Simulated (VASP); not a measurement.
# Si (Imma) in VASP: notebook

Runs on Si. Level: PBE. Tasks: single point.

Everything below comes from runs of VASP 6.6.1. Logs are shortened: lines on timing, memory, paths and dates and some standing lists are left out, and cuts for length are marked.

### Step 1. The cell of the first run

Symmetry: Imma, No. 74, orthorhombic system. The conventional cell has a = 3.840 Å, b = 3.840 Å, c = 5.431 Å, α = 90.00°, β = 90.00°, γ = 90.00°. Si (site symmetry mm2) has 4 Si at 2.30 to 2.40 Å within 3.0 Å.

### Step 2. Single point, PBE (atoms displaced along a vibrational mode)

File INCAR:

```
PREC = Accurate
ENCUT = 520
EDIFF = 1E-6
ISMEAR = 0
SIGMA = 0.05
LREAL = False
LASPH = True
NELM = 100
ALGO = Normal
ISIF = 2
LWAVE = False
LCHARG = False
GGA = PE
NBANDS = 11
```

File KPOINTS:

```
Automatic mesh
0
Gamma
  10 10 10
```

File POSCAR:

```
Si
1.0
    0.0000000000      2.7154700000      2.7154700000
    2.7154700000      0.0000000000      2.7154700000
    2.7154700000      2.7154700000      0.0000000000
Si
2
Direct
    0.5082858584      0.5082858584      0.4917141416
    0.7417141416      0.7417141416      0.7582858584
```

Potentials or basis: VASP PAW PBE potentials, release 64 (Si).

Command:

```
cat potpaw_PBE.64/Si/POTCAR > POTCAR
mpirun -np 1 vasp_std > vasp.out
```

OUTCAR:

```text
PREC = Accurate
   ENCUT = 520
   EDIFF = 1E-6
   ISMEAR = 0
   LREAL = False
   LASPH = True
   NELM = 100
   ISIF = 2
   GGA = PE

 ion  position               nearest neighbor table
   1  0.508  0.508  0.492-   2 2.30   2 2.30   2 2.40   2 2.40
   2  0.742  0.742  0.758-   1 2.30   1 2.30   1 2.40   1 2.40

  LATTYP: Found a face centered cubic cell.
 ALAT       =     5.4309400000

  Lattice vectors:

 A1 = (   0.0000000000,   2.7154700000,   2.7154700000)
 A2 = (   2.7154700000,   0.0000000000,   2.7154700000)
 A3 = (   2.7154700000,   2.7154700000,   0.0000000000)

Analysis of symmetry for initial positions (statically):
=====================================================================
 Subroutine PRICEL returns:
 Original cell was already a primitive cell.

 Routine SETGRP: Setting up the symmetry group for a
 face centered cubic supercell.

 Subroutine GETGRP returns: Found  8 space group operations
 (whereof  4 operations were pure point group operations)
 out of a pool of 48 trial point group operations.

The static configuration has the point symmetry C_2v.
 The point group associated with its full space group is D_2h.

Analysis of symmetry for dynamics (positions and initial velocities):
=====================================================================
 Subroutine PRICEL returns:
 Original cell was already a primitive cell.

 Routine SETGRP: Setting up the symmetry group for a
 face centered cubic supercell.

 Subroutine GETGRP returns: Found  8 space group operations
 (whereof  4 operations were pure point group operations)
 out of a pool of 48 trial point group operations.

The dynamic configuration has the point symmetry C_2v.
 The point group associated with its full space group is D_2h.

 Subroutine INISYM returns: Found  8 space group operations
 (whereof  4 operations are pure point group operations),
 and found     1 'primitive' translations

----------------------------------------------------------------------------------------

                                     Primitive cell

  volume of cell :      40.0465

  direct lattice vectors                    reciprocal lattice vectors
     0.000000000  2.715470000  2.715470000    -0.184130187  0.184130187  0.184130187
     2.715470000  0.000000000  2.715470000     0.184130187 -0.184130187  0.184130187
     2.715470000  2.715470000  0.000000000     0.184130187  0.184130187 -0.184130187

  length of vectors
     3.840254502  3.840254502  3.840254502     0.318922840  0.318922840  0.318922840

  position of ions in fractional coordinates (direct lattice)
     0.508285858  0.508285858  0.491714142
     0.741714142  0.741714142  0.758285858

  ion indices of the primitive-cell ions
   primitive index   ion index
                 1           1
                 2           2

----------------------------------------------------------------------------------------

 KPOINTS: Automatic mesh

Automatic generation of k-mesh.
 Grid dimensions read from file:
 generate k-points for:   10   10   10

 Generating k-lattice:

  Cartesian coordinates                     Fractional coordinates (reciprocal lattice)
    -0.018413019  0.018413019  0.018413019     0.100000000  0.000000000  0.000000000
     0.018413019 -0.018413019  0.018413019     0.000000000  0.100000000  0.000000000
     0.018413019  0.018413019 -0.018413019     0.000000000  0.000000000  0.100000000

  Length of vectors
     0.031892284  0.031892284  0.031892284

  Shift w.r.t. Gamma in fractional coordinates (k-lattice)
     0.000000000  0.000000000  0.000000000

 Subroutine IBZKPT returns following result:
 ===========================================

 Found    171 irreducible k-points:

 Following reciprocal coordinates:
            Coordinates               Weight
  0.000000  0.000000  0.000000      1.000000
  0.100000  0.000000  0.000000      4.000000
  0.000000  0.000000  0.100000      4.000000
  0.200000  0.000000  0.000000      4.000000
  0.000000  0.000000  0.200000      4.000000
  0.300000  0.000000  0.000000      4.000000
[... 16 lines left out ...]
  0.000000  0.400000  0.100000      8.000000
  0.100000  0.000000  0.400000      8.000000
 [... further k-points ...]
   k-points           NKPTS =    171   k-points in BZ     NKDIM =    171   number of bands    NBANDS=     11
   number of dos      NEDOS =    301   number of ions     NIONS =      2
   total plane-waves  NPLWV =  27000
   dimension x,y,z NGX =    30 NGY =   30 NGZ =   30
   dimension x,y,z NGXF=    60 NGYF=   60 NGZF=   60
   ions per type =               2
   NGX,Y,Z   is equivalent  to a cutoff of  12.99, 12.99, 12.99 a.u.
   NGXF,Y,Z  is equivalent  to a cutoff of  25.97, 25.97, 25.97 a.u.
 SYSTEM =  unknown system
   PREC   = accura    normal or accurate (medium, high low for compatibility)
   ISTART =      0    job   : 0-new  1-cont  2-samecut
   ICHARG =      2    charge: 1-file 2-atom 10-const
   ISPIN  =      1    spin polarized calculation?
   LNONCOLLINEAR =      F non collinear calculations
   LSORBIT =      F    spin-orbit coupling
   LASPH  =      T    aspherical Exc in radial PAW
   ENCUT  =  520.0 eV  38.22 Ry    6.18 a.u.   7.14  7.14  7.14*2*pi/ulx,y,z
   NELM   =    100;   NELMIN=  2; NELMDL= -5     # of ELM steps
   EDIFF  = 0.1E-05   stopping-criterion for ELM
   LREAL  =      F    real-space projection
[... 7 lines left out ...]
   TEBEG  =    0.0;   TEEND  =   0.0 temperature during run
   PSTRESS=    0.0 pullay stress
   NELECT =       8.0000    total number of electrons
   NUPDOWN=      -1.0000    fix difference up-down
   EMIN   =  10.00;   EMAX   =-10.00  energy-range for DOS
   EFERMI =   0.00;   METHOD = LEGACY
   ISMEAR =     0;   SIGMA  =   0.05  broadening in eV -4-tet -1-fermi 0-gaus
   EFERMI_NEDOS =   21; number of points for ismear=-14 and -15
   IALGO  =     38    algorithm
   IMIX   =      4    mixing-type and parameters
     AMIX     =   0.40;   BMIX     =  1.00
     AMIX_MAG =   1.60;   BMIX_MAG =  1.00
  volume/ion in A,a.u.               =      20.02       135.12
  Fermi-wavevector in a.u.,A,eV,Ry     =   0.957010  1.808487 12.461143  0.915868
  Thomas-Fermi vector in A             =   2.085990
   LORBIT       =      0    0 simple, 1 ext, 2 COOP (PROOUT), +10 PAW based schemes
   GGA     = PE    functional components
   LHFCALC =     F    Hartree Fock is set to
   AEXX    =    0.0000 exact exchange contribution
   IVDW    =     0    specifies the selected vdW correction
   LEPSILON=     F    determine dielectric tensor
   LRPA    =     F    only Hartree local field effects (RPA)
 non-spin polarized calculation
 Gauss-broadening in eV      SIGMA  =   0.05
  energy-cutoff  :      520.00
  volume of cell :       40.05
 maximum number of plane-waves:      1091
 NGX is ok and might be reduce to    30
   NGX = 15   NGY = 15   NGZ = 15

 number of electron       8.0000000 magnetization

 Free energy of the ion-electron system (eV)
  ---------------------------------------------------
  ext. energy  EPLUGINS =         0.00000000
  ---------------------------------------------------
  free energy    TOTEN  =       -10.78940984 eV

  energy without entropy =      -10.78935445  energy(sigma->0) =      -10.78938214

 E-fermi :   6.2811     XC(G=0):  -9.4101

 val. band max:        6.2587044320   @ k =   0.0000   0.0000   0.0000
 cond. band min:       6.3154508911   @ k =   0.5000   0.5000   0.0000
 fundamental gap:      0.0567464592
 Fermi energy:         6.2811163861

 k-point     1 :       0.0000    0.0000    0.0000
  band No.  band energies     occupation
      1      -6.1414      2.00000
      2       5.3917      2.00000
      3       5.8441      2.00000
      4       6.2587      1.47386
      5       8.1314      0.00000
      6       8.3581      0.00000
      7       8.6419      0.00000
      8       9.1852      0.00000
      9      13.5300      0.00000
     10      13.5822      0.00000
     11      13.7568      0.00000

 k-point     2 :       0.1000    0.0000    0.0000
  band No.  band energies     occupation
      1      -6.0125      2.00000
      2       4.8459      2.00000
      3       5.2342      2.00000
      4       5.8171      2.00000
      5       8.2543      0.00000
      6       8.5654      0.00000
      7       8.8991      0.00000
      8      10.1508      0.00000
      9      13.2026      0.00000
     10      13.2492      0.00000
     11      14.3173      0.00000

 k-point     3 :       0.0000    0.0000    0.1000
  band No.  band energies     occupation
      1      -6.0088      2.00000
      2       4.4421      2.00000
      3       5.5266      2.00000
      4       5.9999      2.00000
      5       8.4613      0.00000
      6       8.4765      0.00000
      7       8.8190      0.00000
      8      10.0767      0.00000
      9      13.1439      0.00000
     10      13.1737      0.00000
     11      14.2993      0.00000

 k-point     4 :       0.2000    0.0000    0.0000
  band No.  band energies     occupation
      1      -5.6332      2.00000
      2       2.9621      2.00000
      3       4.9084      2.00000
      4       5.4228      2.00000
      5       7.9524      0.00000
      6       8.9440      0.00000
      7       9.3723      0.00000
      8      11.9316      0.00000
      9      12.9045      0.00000
     10      13.0369      0.00000
     11      14.9688      0.00000
[... 239 lines left out ...]
 k-point    22 :       0.4000    0.1000    0.0000
  band No.  band energies     occupation
      1      -4.4375      2.00000
      2       0.1779      2.00000
      3       4.0965      2.00000
      4       4.2962      2.00000
      5       7.9391      0.00000
      6       8.9516      0.00000
      7      10.0595      0.00000
      8      12.4317      0.00000
      9      14.6351      0.00000
     10      15.3869      0.00000
     11      16.1917      0.00000

 k-point    23 :       0.0000    0.4000    0.1000
  band No.  band energies     occupation
      1      -4.4452      2.00000
      2       0.2169      2.00000
      3       3.8921      2.00000
      4       4.4619      2.00000
      5       7.9926      0.00000
      6       9.1271      0.00000
      7       9.8081      0.00000
      8      12.2211      0.00000
      9      14.7629      0.00000
     10      15.5627      0.00000
     11      16.2180      0.00000

 k-point    24 :       0.1000    0.0000    0.4000
  band No.  band energies     occupation
      1      -4.3533      2.00000
      2      -0.1432      2.00000
      3       4.1568      2.00000
      4       4.4776      2.00000
      5       8.0969      0.00000
      6       9.0904      0.00000
      7      10.1795      0.00000
      8      12.2029      0.00000
      9      14.7316      0.00000
     10      15.1613      0.00000
     11      15.9307      0.00000

 [... further k-points ...]
[... 5 lines left out ...]
  --------------------------------------------------------------------------------------
  -------------------------------------------------------------------------------------
  Total        0.5991063      0.5991063      0.4620184      0.8990702      0.0000000      0.0000000
  in kB       23.9689729     23.9689729     18.4843764     35.9698961      0.0000000      0.0000000
  external PRESSURE =      22.1407741 kB  Pullay stress =       0.0000000 kB

 VOLUME and BASIS-vectors are now :
 -----------------------------------------------------------------------------
  energy-cutoff  :      520.00
  volume of cell :       40.05
      direct lattice vectors                 reciprocal lattice vectors
     0.000000000  2.715470000  2.715470000    -0.184130187  0.184130187  0.184130187
     2.715470000  0.000000000  2.715470000     0.184130187 -0.184130187  0.184130187
     2.715470000  2.715470000  0.000000000     0.184130187  0.184130187 -0.184130187

 POSITION                                       TOTAL-FORCE (eV/Angst)
 -----------------------------------------------------------------------------------
      2.71547      2.71547      2.76047         0.000000      0.000000     -1.210155
      4.07320      4.07320      4.02821         0.000000      0.000000      1.210155
 -----------------------------------------------------------------------------------
    total drift:                               -0.000000      0.000000     -0.000000

  FREE ENERGIE OF THE ION-ELECTRON SYSTEM (eV)
  ---------------------------------------------------
  free  energy   TOTEN  =       -10.7894098355 eV

  energy  without entropy=      -10.7893544460  energy(sigma->0) =      -10.78938214
```

Run time: 82 s. Hardware: 1 thread of Intel Xeon Platinum 8259CL at 2.50GHz (Skylake/Cascade Lake), shared host; peak memory 0.2 GiB.

What came out:

```yaml
Free_energy: -10.7894 eV
Pressure: 2.2 GPa
Largest_force: 1.210 eV/Å
Band_gap_on_the_k_mesh: 0.06 eV (least direct gap 1.87 eV)
```

Forces on the atoms (eV/Å):
```
Si   0.000  0.000 -1.210
Si   0.000  0.000  1.210
```

Stress tensor (GPa, compression positive):
```
2.40 3.60 0.00
3.60 2.40 0.00
0.00 0.00 1.85
```

Levels at points of the mesh, in eV from the valence-band top:
```tsv
k point	band 2	band 3	band 4	band 5	band 6	band 7
(0.00, 0.00, 0.00)	-0.87	-0.41	0.00	1.87	2.10	2.38
(0.50, 0.00, 0.00)	-7.19	-1.92	-1.44	1.04	2.55	3.09
(0.00, 0.00, 0.50)	-7.62	-1.79	-1.36	1.15	2.71	3.26
(0.50, 0.50, 0.00)	-7.96	-3.45	-3.14	0.06	0.49	9.61
(0.00, 0.50, 0.50)	-8.26	-3.27	-3.27	0.26	0.26	9.70
```

Caveat: the cell differs from its parent crystal (atoms displaced along a vibrational mode); forces of over 1 eV/Å act on the atoms, so gaps and moduli don't describe the material at rest. A k mesh can miss the band edges.

### Step 3. Single point, PBE (atoms displaced along a vibrational mode)

File INCAR:

```
ALGO = Normal
EDIFF = 1E-6
ENCUT = 520
GGA = PE
ISIF = 2
ISMEAR = 0
LASPH = T
LCHARG = F
LREAL = F
LWAVE = F
NBANDS = 11
NELM = 100
PREC = Accurate
SIGMA = 0.05
```

File KPOINTS:

```
k-points
0
Gamma
  10 10 10
```

File POSCAR:

```
Si
1.0
    0.0000000000      2.7154700000      2.7154700000
    2.7154700000      0.0000000000      2.7154700000
    2.7154700000      2.7154700000      0.0000000000
Si
2
Direct
    0.5027619528      0.5027619528      0.4972380472
    0.7472380472      0.7472380472      0.7527619528
```

Potentials or basis: VASP PAW PBE potentials, release 64 (Si).

Command:

```
cat potpaw_PBE.64/Si/POTCAR > POTCAR
mpirun -np 1 vasp_std > vasp.out
```

OUTCAR:

```text
EDIFF = 1E-6
   ENCUT = 520
   GGA = PE
   ISIF = 2
   ISMEAR = 0
   LASPH = T
   LREAL = F
   NELM = 100
   PREC = Accurate

 ion  position               nearest neighbor table
   1  0.503  0.503  0.497-   2 2.33   2 2.33   2 2.37   2 2.37
   2  0.747  0.747  0.753-   1 2.33   1 2.33   1 2.37   1 2.37

  LATTYP: Found a face centered cubic cell.
 ALAT       =     5.4309400000

  Lattice vectors:

 A1 = (   0.0000000000,   2.7154700000,   2.7154700000)
 A2 = (   2.7154700000,   0.0000000000,   2.7154700000)
 A3 = (   2.7154700000,   2.7154700000,   0.0000000000)
[... 515 lines left out ...]
      7      10.0072      0.00000
      8      12.2123      0.00000
      9      14.7693      0.00000
     10      15.2904      0.00000
     11      16.0352      0.00000

 [... further k-points ...]
[... 5 lines left out ...]
  --------------------------------------------------------------------------------------
  -------------------------------------------------------------------------------------
  Total        0.4960225      0.4960225      0.4809577      0.2979795      0.0000000      0.0000000
  in kB       19.8448110     19.8448110     19.2420977     11.9215297      0.0000000      0.0000000
  external PRESSURE =      19.6439066 kB  Pullay stress =       0.0000000 kB

 VOLUME and BASIS-vectors are now :
 -----------------------------------------------------------------------------
  energy-cutoff  :      520.00
  volume of cell :       40.05
      direct lattice vectors                 reciprocal lattice vectors
     0.000000000  2.715470000  2.715470000    -0.184130187  0.184130187  0.184130187
     2.715470000  0.000000000  2.715470000     0.184130187 -0.184130187  0.184130187
     2.715470000  2.715470000  0.000000000     0.184130187  0.184130187 -0.184130187

 POSITION                                       TOTAL-FORCE (eV/Angst)
 -----------------------------------------------------------------------------------
      2.71547      2.71547      2.73047         0.000000      0.000000     -0.407217
      4.07320      4.07320      4.05821        -0.000000     -0.000000      0.407217
 -----------------------------------------------------------------------------------
    total drift:                               -0.000000     -0.000000      0.000000

  FREE ENERGIE OF THE ION-ELECTRON SYSTEM (eV)
  ---------------------------------------------------
  free  energy   TOTEN  =       -10.8380967810 eV

  energy  without entropy=      -10.8380967810  energy(sigma->0) =      -10.83809678
```

OSZICAR:

```text
N       E                     dE             d eps       ncg     rms          rms(c)
DAV:   1     0.859384922530E+01    0.85938E+01   -0.33209E+03  3762   0.589E+02
DAV:   2    -0.104369877504E+02   -0.19031E+02   -0.18313E+02  5005   0.864E+01
DAV:   3    -0.110139162447E+02   -0.57693E+00   -0.57505E+00  4841   0.133E+01
DAV:   4    -0.110183767878E+02   -0.44605E-02   -0.44597E-02  4528   0.146E+00
DAV:   5    -0.110184202665E+02   -0.43479E-04   -0.43478E-04  4796   0.135E-01    0.488E+00
DAV:   6    -0.108935545069E+02    0.12487E+00   -0.71333E-02  4314   0.110E+00    0.298E+00
DAV:   7    -0.108366136882E+02    0.56941E-01   -0.13733E-01  4351   0.163E+00    0.184E-01
DAV:   8    -0.108378681016E+02   -0.12544E-02   -0.60416E-03  4320   0.420E-01    0.812E-02
DAV:   9    -0.108380704849E+02   -0.20238E-03   -0.19283E-04  4620   0.855E-02    0.599E-02
DAV:  10    -0.108380962297E+02   -0.25745E-04   -0.22399E-05  4466   0.272E-02    0.575E-03
DAV:  11    -0.108380967810E+02   -0.55130E-06   -0.20903E-06  4669   0.752E-03
   1 F= -.10838097E+02 E0= -.10838097E+02  d E =-.165507E-10
```

Wall time 76 s (1 thread of Intel Xeon Platinum 8259CL at 2.50GHz (Skylake/Cascade Lake), shared host); peak memory 0.2 GiB.

What came out:

* Free energy: -10.8381 eV
* Pressure: 2.0 GPa
* Largest force: 0.407 eV/Å
* Band gap on the k mesh: 0.43 eV (least direct gap 2.34 eV)

Forces on the atoms (eV/Å):
```
Si   0.000  0.000 -0.407
Si   0.000  0.000  0.407
```

Stress tensor (GPa, compression positive):
```
1.98 1.19 0.00
1.19 1.98 0.00
0.00 0.00 1.92
```

Levels at points of the mesh, in eV from the valence-band top:
| k point | band 2 | band 3 | band 4 | band 5 | band 6 | band 7 |
| --- | --- | --- | --- | --- | --- | --- |
| (0.00, 0.00, 0.00) | -0.29 | -0.14 | 0.00 | 2.34 | 2.42 | 2.51 |
| (0.50, 0.00, 0.00) | -7.04 | -1.44 | -1.28 | 1.37 | 3.08 | 3.26 |
| (0.00, 0.00, 0.50) | -7.18 | -1.40 | -1.25 | 1.41 | 3.13 | 3.31 |
| (0.50, 0.50, 0.00) | -7.86 | -3.05 | -2.94 | 0.49 | 0.64 | 9.95 |
| (0.00, 0.50, 0.50) | -7.96 | -2.99 | -2.99 | 0.56 | 0.56 | 9.97 |

Caveat: the cell differs from its parent crystal (atoms displaced along a vibrational mode). A k mesh can miss the band edges.
